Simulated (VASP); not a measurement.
# InSe: formation energy of a vacancy on the Se site, part 6 of 7

Aim: the formation energy and local structure of a vacancy on the Se site in InSe. The start is a cell from a database of measured crystal structures.

VASP 6.6.1, plane waves and PAW; the level of theory is named at each step.

So far. Step 6 (Reference In): The run ended after 5 ionic steps, 0.000 eV below its first step, once forces and stress met EDIFFG = -0.02. Step 6 (Reference In): Energy at zero smearing: -22.58182 eV.

The database entry behind the starting cell differs from later determinations by our own check (c about 1.7 % long), so it need not match the best structure at ambient conditions.

## Step 7: Relaxing the defect, charge 0 (continued)

Level of this step: r2SCAN; plane waves and PAW (In, Se) (VASP).

Valence density in the ac plane at fractional y = 0.167, through the centre, with atoms of In and Se within 0.45 Å of it. It is the smooth field of the valence electrons, not physical close to the nuclei.

Ten even steps from '0' (0.01 e/Å³) to '9' (0.78 e/Å³), each cell a mean:
```
00000000000000000000000
12221000000122211000001
23332111111233322111112
11112100011211122100012
00001110011100011100111
00000123321000001223221
00001122221000001222221
10011110011110011100011
22222110012222222100012
23332111111233321111111
11111000000111110000000
00000000000000000000000
00000000000000000122210
10000000000000013799963
21000000000001125961695
21111111111111123577753
11111100011111111111111
00110000000111000000000
01110000000011100000000
11111111111111111122211
21112467764211124787874
20013893397310125961695
00002698895200012588852
00000123321000000011100
```
Columns run along a (8.1 Å), rows up along c (17.3 Å). Atoms in or near the plane, at fractional coordinates: In at (0.33, 0.83), In at (0.83, 0.83), In at (0.33, 0.67), In at (0.83, 0.67), Se at (0.84, 0.40), Se at (0.33, 0.09), Se at (0.83, 0.10).

The run ended after 19 ionic steps, 0.392 eV below its first step, once the forces on the free atoms met EDIFFG = -0.03.

The 3 first neighbours (In) lie 2.66 Å from the site in the perfect crystal and 2.36 Å on average after the relaxation (-11.4 %).

## Step 8: The defect cell, charge 2

This cell carries charge +2, set by NELECT and balanced by a uniform background.

INCAR reads:

```
SYSTEM = In16Se15
PREC = Normal
ENCUT = 300
EDIFF = 1E-05
NELM = 120
ISMEAR = 0
SIGMA = 0.05
LREAL = Auto
ALGO = Normal
METAGGA = R2SCAN
LASPH = .TRUE.
NELECT = 136
NBANDS = 92
LORBIT = 11
LWAVE = True
LCHARG = .FALSE.
NCORE = 4
IBRION = 2
NSW = 50
ISIF = 2
EDIFFG = -0.03
POTIM = 0.4
MAXMIX = 40
ISYM = 0
```

POSCAR reads:

```
In16Se15
1.0
    8.1054385326      0.0000000000      0.0000000000
   -4.0527192664      7.0195156780      0.0000000000
    0.0000000000      0.0000000000     17.3381553479
In Se
16 15
Direct
    0.3333333300      0.1666666700      0.8304221700
    0.3333333300      0.6666666700      0.8304221700
    0.8333333300      0.1666666700      0.8304221700
    0.8333333300      0.6666666700      0.8304221700
    0.1635927700      0.3326370900      0.3295879600
    0.1689680100      0.8335031000      0.3299161300
    0.6632230600      0.3322341500      0.3304362600
    0.6666666700      0.8333333300      0.3304221700
    0.3333333300      0.1666666700      0.6695778300
    0.3333333300      0.6666666700      0.6695778300
    0.8333333300      0.1666666700      0.6695778300
    0.8333333300      0.6666666700      0.6695778300
    0.1666666700      0.3333333300      0.1695778300
    0.1666666700      0.8333333300      0.1695778300
    0.6666666700      0.3333333300      0.1695778300
    0.6666666700      0.8333333300      0.1695778300
    0.3333333300      0.6666666700      0.4034787500
    0.8333333300      0.1666666700      0.4034787500
    0.8333333300      0.6666666700      0.4034787500
    0.1666666700      0.3333333300      0.9034787500
    0.1666666700      0.8333333300      0.9034787500
    0.6666666700      0.3333333300      0.9034787500
    0.6666666700      0.8333333300      0.9034787500
    0.3333333300      0.1666666700      0.0965212500
    0.3333333300      0.6666666700      0.0965212500
    0.8333333300      0.1666666700      0.0965212500
    0.8333333300      0.6666666700      0.0965212500
    0.1666666700      0.3333333300      0.5965212500
    0.1666666700      0.8333333300      0.5965212500
    0.6666666700      0.3333333300      0.5965212500
    0.6666666700      0.8333333300      0.5965212500
```

KPOINTS reads:

```
Automatic mesh
0
Gamma
2 2 1
0 0 0
```

PAW data sets: In and Se (PBE family, release 64).

On the command line:

```
> mpirun -np 4 vasp_std
```

The log of the run:

```text
[... set-up lines as in an earlier step ...]
 entering main loop
       N       E                     dE             d eps       ncg     rms          rms(c)
DAV:   1     0.875899329185E+02    0.87590E+02   -0.36056E+04   736   0.778E+02
DAV:   2    -0.545590562503E+03   -0.63318E+03   -0.60919E+03   888   0.163E+02
DAV:   3    -0.615827132378E+03   -0.70237E+02   -0.69283E+02   872   0.590E+01
DAV:   4    -0.617721894144E+03   -0.18948E+01   -0.18800E+01   896   0.103E+01
DAV:   5    -0.617774662562E+03   -0.52768E-01   -0.52712E-01   896   0.156E+00BRMIX: very serious problems
 the old and the new charge density differ
 old charge density:   138.00000 new  135.99998
    0.171E+01
DAV:   6    -0.597719904813E+03    0.20055E+02   -0.13524E+01   912   0.915E+00    0.120E+01
DAV:   7    -0.598085726410E+03   -0.36582E+00   -0.68828E+00   880   0.511E+00    0.409E+00
DAV:   8    -0.598307369544E+03   -0.22164E+00   -0.86773E+00   860   0.339E+00    0.279E+00
DAV:   9    -0.598136665695E+03    0.17070E+00   -0.30445E-01   844   0.173E+00    0.117E+00
DAV:  10    -0.598020384280E+03    0.11628E+00   -0.18041E-01   864   0.129E+00    0.662E-01
DAV:  11    -0.598061429047E+03   -0.41045E-01   -0.86812E-01   880   0.109E+00    0.145E+00
DAV:  12    -0.598006907511E+03    0.54522E-01   -0.14220E+00   864   0.932E-01    0.476E-01
DAV:  13    -0.598015732236E+03   -0.88247E-02   -0.17922E-02   816   0.308E-01    0.387E-01
DAV:  14    -0.598006336610E+03    0.93956E-02   -0.44523E-03   900   0.171E-01    0.277E-01
DAV:  15    -0.598002391763E+03    0.39448E-02   -0.27848E-03   888   0.101E-01    0.211E-01
DAV:  16    -0.598000291404E+03    0.21004E-02   -0.11545E-03   968   0.669E-02    0.147E-01
DAV:  17    -0.597999110688E+03    0.11807E-02   -0.91542E-04   872   0.550E-02    0.715E-02
DAV:  18    -0.597998987476E+03    0.12321E-03   -0.14583E-03   904   0.619E-02    0.354E-02
DAV:  19    -0.597999000371E+03   -0.12895E-04   -0.48870E-04   780   0.425E-02    0.198E-02
DAV:  20    -0.597998989107E+03    0.11264E-04   -0.22430E-05   520   0.914E-03    0.837E-03
DAV:  21    -0.597998996772E+03   -0.76656E-05   -0.74637E-06   428   0.539E-03
   1 F= -.59799900E+03 E0= -.59798837E+03  d E =-.597999E+03
 curvature:   0.00 expect dE= 0.000E+00 dE for cont linesearch  0.000E+00
 trial: gam= 0.00000 g(F)=  0.131E+00 g(S)=  0.000E+00 ort = 0.000E+00 (trialstep = 0.100E+01)
 search vector abs. value=  0.131E+00
 bond charge predicted
       N       E                     dE             d eps       ncg     rms          rms(c)
DAV:   1    -0.598084930581E+03   -0.85941E-01   -0.10654E+00   736   0.228E+00    0.644E-01
DAV:   2    -0.598096533297E+03   -0.11603E-01   -0.12701E-01   864   0.706E-01    0.475E-01
DAV:   3    -0.598088579503E+03    0.79538E-02   -0.36495E-02   880   0.293E-01    0.144E-01
DAV:   4    -0.598090147770E+03   -0.15683E-02   -0.54403E-03   896   0.145E-01    0.139E-01
DAV:   5    -0.598089738184E+03    0.40959E-03   -0.56029E-03   920   0.113E-01    0.824E-02
DAV:   6    -0.598089623040E+03    0.11514E-03   -0.50804E-04   792   0.480E-02    0.654E-02
DAV:   7    -0.598089498901E+03    0.12414E-03   -0.51655E-05   744   0.149E-02    0.497E-02
DAV:   8    -0.598089349328E+03    0.14957E-03   -0.25423E-04   800   0.247E-02    0.789E-03
DAV:   9    -0.598089368118E+03   -0.18790E-04   -0.42700E-05   768   0.143E-02    0.561E-03
DAV:  10    -0.598089367951E+03    0.16679E-06   -0.13272E-06   416   0.300E-03
   2 F= -.59808937E+03 E0= -.59808043E+03  d E =-.903712E-01
[... from here on, the cycles between the ionic steps are left out ...]
   3 F= -.59810696E+03 E0= -.59809935E+03  d E =-.107966E+00
   4 F= -.59812881E+03 E0= -.59812228E+03  d E =-.218442E-01
   5 F= -.59817200E+03 E0= -.59816909E+03  d E =-.650380E-01
   6 F= -.59813472E+03 E0= -.59813470E+03  d E =-.277525E-01
   7 F= -.59817908E+03 E0= -.59817863E+03  d E =-.721133E-01
   8 F= -.59819655E+03 E0= -.59819620E+03  d E =-.174769E-01
   9 F= -.59822155E+03 E0= -.59822143E+03  d E =-.424735E-01
  10 F= -.59820714E+03 E0= -.59820711E+03  d E =-.280634E-01
  11 F= -.59822632E+03 E0= -.59822619E+03  d E =-.472469E-01
  12 F= -.59823165E+03 E0= -.59823152E+03  d E =-.532457E-02
  13 F= -.59823634E+03 E0= -.59823621E+03  d E =-.100199E-01
  14 F= -.59823956E+03 E0= -.59823942E+03  d E =-.321413E-02
  15 F= -.59824194E+03 E0= -.59824177E+03  d E =-.559501E-02
  16 F= -.59824412E+03 E0= -.59824397E+03  d E =-.217959E-02
  17 F= -.59824462E+03 E0= -.59824448E+03  d E =-.268282E-02
 curvature:  -3.31 expect dE=-0.260E-02 dE for cont linesearch -0.232E-05
 trial: gam= 0.39297 g(F)=  0.786E-03 g(S)=  0.000E+00 ort =-0.461E-04 (trialstep = 0.221E+01)
 search vector abs. value=  0.122E-02
 bond charge predicted
       N       E                     dE             d eps       ncg     rms          rms(c)
DAV:   1    -0.598245242247E+03   -0.62176E-03   -0.69150E-02   736   0.568E-01    0.115E-01
DAV:   2    -0.598245840687E+03   -0.59844E-03   -0.47608E-03   888   0.144E-01    0.620E-02
DAV:   3    -0.598245805727E+03    0.34960E-04   -0.23673E-04   840   0.392E-02    0.405E-02
DAV:   4    -0.598245802030E+03    0.36970E-05   -0.86106E-05   920   0.224E-02
  18 F= -.59824580E+03 E0= -.59824567E+03  d E =-.118150E-02
 trial-energy change:   -0.001182  1 .order   -0.001181   -0.001695   -0.000667
 step:   3.6404(harm=  3.6404)  dis= 0.00901  next Energy=  -598.246018 (dE=-0.140E-02)
 reached required accuracy - stopping structural energy minimisation
 writing wavefunctions
```

Run time: 13 min. Hardware: 4 MPI ranks of AMD EPYC 9R45, shared host; peak memory 0.72 GiB; 49 min of CPU time.

Parts of OUTCAR (step 8):

```text
NELECT = 136

 ion  position               nearest neighbor table
   1  0.333  0.167  0.830-  20 2.66  22 2.66  21 2.66   9 2.79
   2  0.333  0.667  0.830-  21 2.66  23 2.66  20 2.66  10 2.79
   3  0.833  0.167  0.830-  22 2.66  20 2.66  23 2.66  11 2.79
   4  0.833  0.667  0.830-  23 2.66  21 2.66  22 2.66  12 2.79
   5  0.164  0.333  0.330-  18 2.65  17 2.67  13 2.77
   6  0.169  0.834  0.330-  17 2.65  19 2.68  14 2.78   7 4.02
   7  0.663  0.332  0.330-  19 2.67  18 2.68  15 2.79   6 4.02
   8  0.667  0.833  0.330-  19 2.66  17 2.66  18 2.66  16 2.79
   9  0.333  0.167  0.670-  28 2.66  30 2.66  29 2.66   1 2.79
  10  0.333  0.667  0.670-  29 2.66  31 2.66  28 2.66   2 2.79
  11  0.833  0.167  0.670-  30 2.66  28 2.66  31 2.66   3 2.79
  12  0.833  0.667  0.670-  31 2.66  29 2.66  30 2.66   4 2.79
  13  0.167  0.333  0.170-  24 2.66  26 2.66  25 2.66   5 2.77
  14  0.167  0.833  0.170-  25 2.66  27 2.66  24 2.66   6 2.78
  15  0.667  0.333  0.170-  26 2.66  24 2.66  27 2.66   7 2.79
  16  0.667  0.833  0.170-  27 2.66  25 2.66  26 2.66   8 2.79
  17  0.333  0.667  0.403-   6 2.65   8 2.66   5 2.67
  18  0.833  0.167  0.403-   5 2.65   8 2.66   7 2.68
  19  0.833  0.667  0.403-   8 2.66   7 2.67   6 2.68
  20  0.167  0.333  0.903-   1 2.66   3 2.66   2 2.66
  21  0.167  0.833  0.903-   2 2.66   4 2.66   1 2.66
  22  0.667  0.333  0.903-   3 2.66   1 2.66   4 2.66
  23  0.667  0.833  0.903-   4 2.66   2 2.66   3 2.66
  24  0.333  0.167  0.097-  13 2.66  15 2.66  14 2.66
  25  0.333  0.667  0.097-  14 2.66  16 2.66  13 2.66
[...]
30  0.667  0.333  0.597-  11 2.66   9 2.66  12 2.66
  31  0.667  0.833  0.597-  12 2.66  10 2.66  11 2.66

 E-fermi :   1.9616

 k-point     1 :       0.0000    0.0000    0.0000
  band No.  band energies     occupation
    ...
     64       1.2287      2.00000
     65       1.2839      2.00000
     66       1.2840      2.00000
     67       1.3616      2.00000
     68       1.3616      2.00000
     69       2.1267      0.00000
     70       2.6618      0.00000
     71       3.1925      0.00000
     72       3.1963      0.00000
     73       3.4211      0.00000
    ...

  Total      -11.2456146    -11.2293541    -18.4849074      0.0116861      0.0161055     -0.0021792
  in kB      -18.2644763    -18.2380669    -30.0221166      0.0189799      0.0261576     -0.0035393
  external PRESSURE =     -22.1748866 kB  Pullay stress =       0.0000000 kB

 POSITION                                       TOTAL-FORCE (eV/Angst)
 -----------------------------------------------------------------------------------
      2.02650      1.16974     14.40161        -0.000142     -0.000141      0.004123
      0.00599      4.68321     14.40562        -0.001671     -0.001823      0.010025
      6.07898      1.16279     14.40556        -0.000014      0.001727      0.008848
      4.04660      4.68304     14.40523         0.001681     -0.001333      0.008813
     -0.17766      2.43824      5.67499        -0.001556     -0.003736      0.005674
     -2.02779      5.65033      5.67768         0.005058     -0.004717      0.005042
      4.21993      2.43928      5.67928         0.011027      0.000529      0.002225
      2.02354      5.84840      5.78090        -0.002512     -0.000208     -0.000554
      2.02639      1.16972     11.60873         0.000368      0.002934     -0.012009
      0.00352      4.68136     11.60553         0.000017      0.000158      0.001149
      6.07901      1.16566     11.60531        -0.000201     -0.000666      0.001814
      4.04934      4.68158     11.60507        -0.000817     -0.000197      0.000085
      0.01771      2.32767      2.85014        -0.010788      0.007906     -0.000882
     -2.02542      5.87226      2.85184        -0.002324     -0.014288     -0.002937
      4.03147      2.32834      2.85152         0.009276      0.007718      0.000657
      2.02513      5.84929      2.99364         0.005956      0.000734      0.024198
     -0.00563      4.67348      7.08564         0.009488      0.016957      0.003923
      6.07610      1.17385      7.08628        -0.000411     -0.014688     -0.000560
      4.05614      4.67833      7.08635        -0.021019      0.005823      0.005396
     -0.00041      2.33990     15.65625         0.003048     -0.001408     -0.002051
     -2.02655      5.84896     15.65633         0.000442      0.003082     -0.001853
      4.05313      2.34012     15.65636        -0.002892     -0.002228     -0.001985
      2.02648      5.84945     15.67858        -0.000565     -0.000204     -0.001876
      2.02491      1.16944      1.62174         0.002753      0.000051     -0.015396
[...]
-----------------------------------------------------------------------------------
    total drift:                               -0.000949      0.004867     -0.016747

  FREE ENERGIE OF THE ION-ELECTRON SYSTEM (eV)
  ---------------------------------------------------
  free  energy   TOTEN  =      -598.2458020299 eV

  energy  without entropy=     -598.2455315568  energy(sigma->0) =     -598.24566679

[... 6 parts as in an earlier step ...]

[... 6 further parts left out ...]
```

Step by step:

```csv
step,energy less that of the first step (eV),largest force (eV/Å)
1,0.0000,0.8291
2,-0.0904,0.3293
3,-0.1080,0.2918
4,-0.1298,0.2878
5,-0.1730,0.3145
6,-0.1357,0.5620
7,-0.1801,0.3415
8,-0.1976,0.2533
9,-0.2226,0.1846
10,-0.2081,0.3911
11,-0.2273,0.1840
12,-0.2326,0.1211
13,-0.2373,0.1245
14,-0.2406,0.0903
15,-0.2429,0.0810
16,-0.2451,0.0527
17,-0.2456,0.0507
18,-0.2468,0.0297
```

The atoms that moved most (Å):

```csv
atom,dx,dy,dz,length
In7,0.191,0.107,-0.050,0.224
In6,-0.019,-0.200,-0.042,0.206
In5,-0.156,0.103,-0.039,0.191
In13,0.018,-0.012,-0.090,0.093
In15,-0.021,-0.012,-0.089,0.092
In14,0.001,0.023,-0.088,0.091
Se19,0.003,-0.001,0.091,0.091
Se18,-0.003,0.004,0.091,0.091
```

Final coordinates:

```xyz
31
Lattice="8.1054 0.0000 0.0000 -4.0527 7.0195 0.0000 0.0000 0.0000 17.3382" Properties=species:S:1:pos:R:3 pbc="T T T"
In    2.0265    1.1697   14.4016
In    0.0060    4.6832   14.4056
In    6.0790    1.1628   14.4056
In    4.0466    4.6830   14.4052
In   -0.1777    2.4382    5.6750
In   -2.0278    5.6503    5.6777
In    4.2199    2.4393    5.6793
In    2.0235    5.8484    5.7809
In    2.0264    1.1697   11.6087
In    0.0035    4.6814   11.6055
In    6.0790    1.1657   11.6053
In    4.0493    4.6816   11.6051
In    0.0177    2.3277    2.8501
In   -2.0254    5.8723    2.8518
In    4.0315    2.3283    2.8515
In    2.0251    5.8493    2.9936
Se   -0.0056    4.6735    7.0856
Se    6.0761    1.1738    7.0863
Se    4.0561    4.6783    7.0863
Se   -0.0004    2.3399   15.6563
Se   -2.0265    5.8490   15.6563
Se    4.0531    2.3401   15.6564
Se    2.0265    5.8495   15.6786
Se    2.0249    1.1694    1.6217
Se    0.0231    4.6924    1.6936
Se    6.0771    1.1423    1.6939
Se    4.0294    4.6936    1.6956
Se   -0.0002    2.3397   10.3477
Se   -2.0262    5.8493   10.3475
Se    4.0529    2.3397   10.3474
Se    2.0261    5.8495   10.3360
```

This step gave:

| Quantity | Value |
| --- | --- |
| electronic cycles | 138 |
| electrons | 136 |
| free energy (TOTEN) | -598.2458 eV |
| energy at zero smearing | -598.2457 eV |
| Fermi energy | 1.962 eV |

The run ended after 18 ionic steps, 0.247 eV below its first step, once the forces on the free atoms met EDIFFG = -0.03.

The 3 first neighbours (In) lie 2.66 Å from the site in the perfect crystal and 2.86 Å on average after the relaxation (+7.7 %).

(Part 6 of 7 ends here.)

[Lines on the potential files, build, host, timing and source positions are cut from VASP's logs without a mark.]

[Logs are printed without paths, hosts, clocks, repeated set-up lines and the standing remarks that a program may print on its own settings, such as how far it seeks lower states.]

[Hosts, paths, dates, database ids (printed as entryN), source tags and the programs' standing remarks are cut or masked in the printed files.]

[In band tables of VASP the shares of atoms and orbitals are scaled to a sum of 1 inside the atoms' spheres.]

[Runs that stopped without an error message from VASP are left out.]
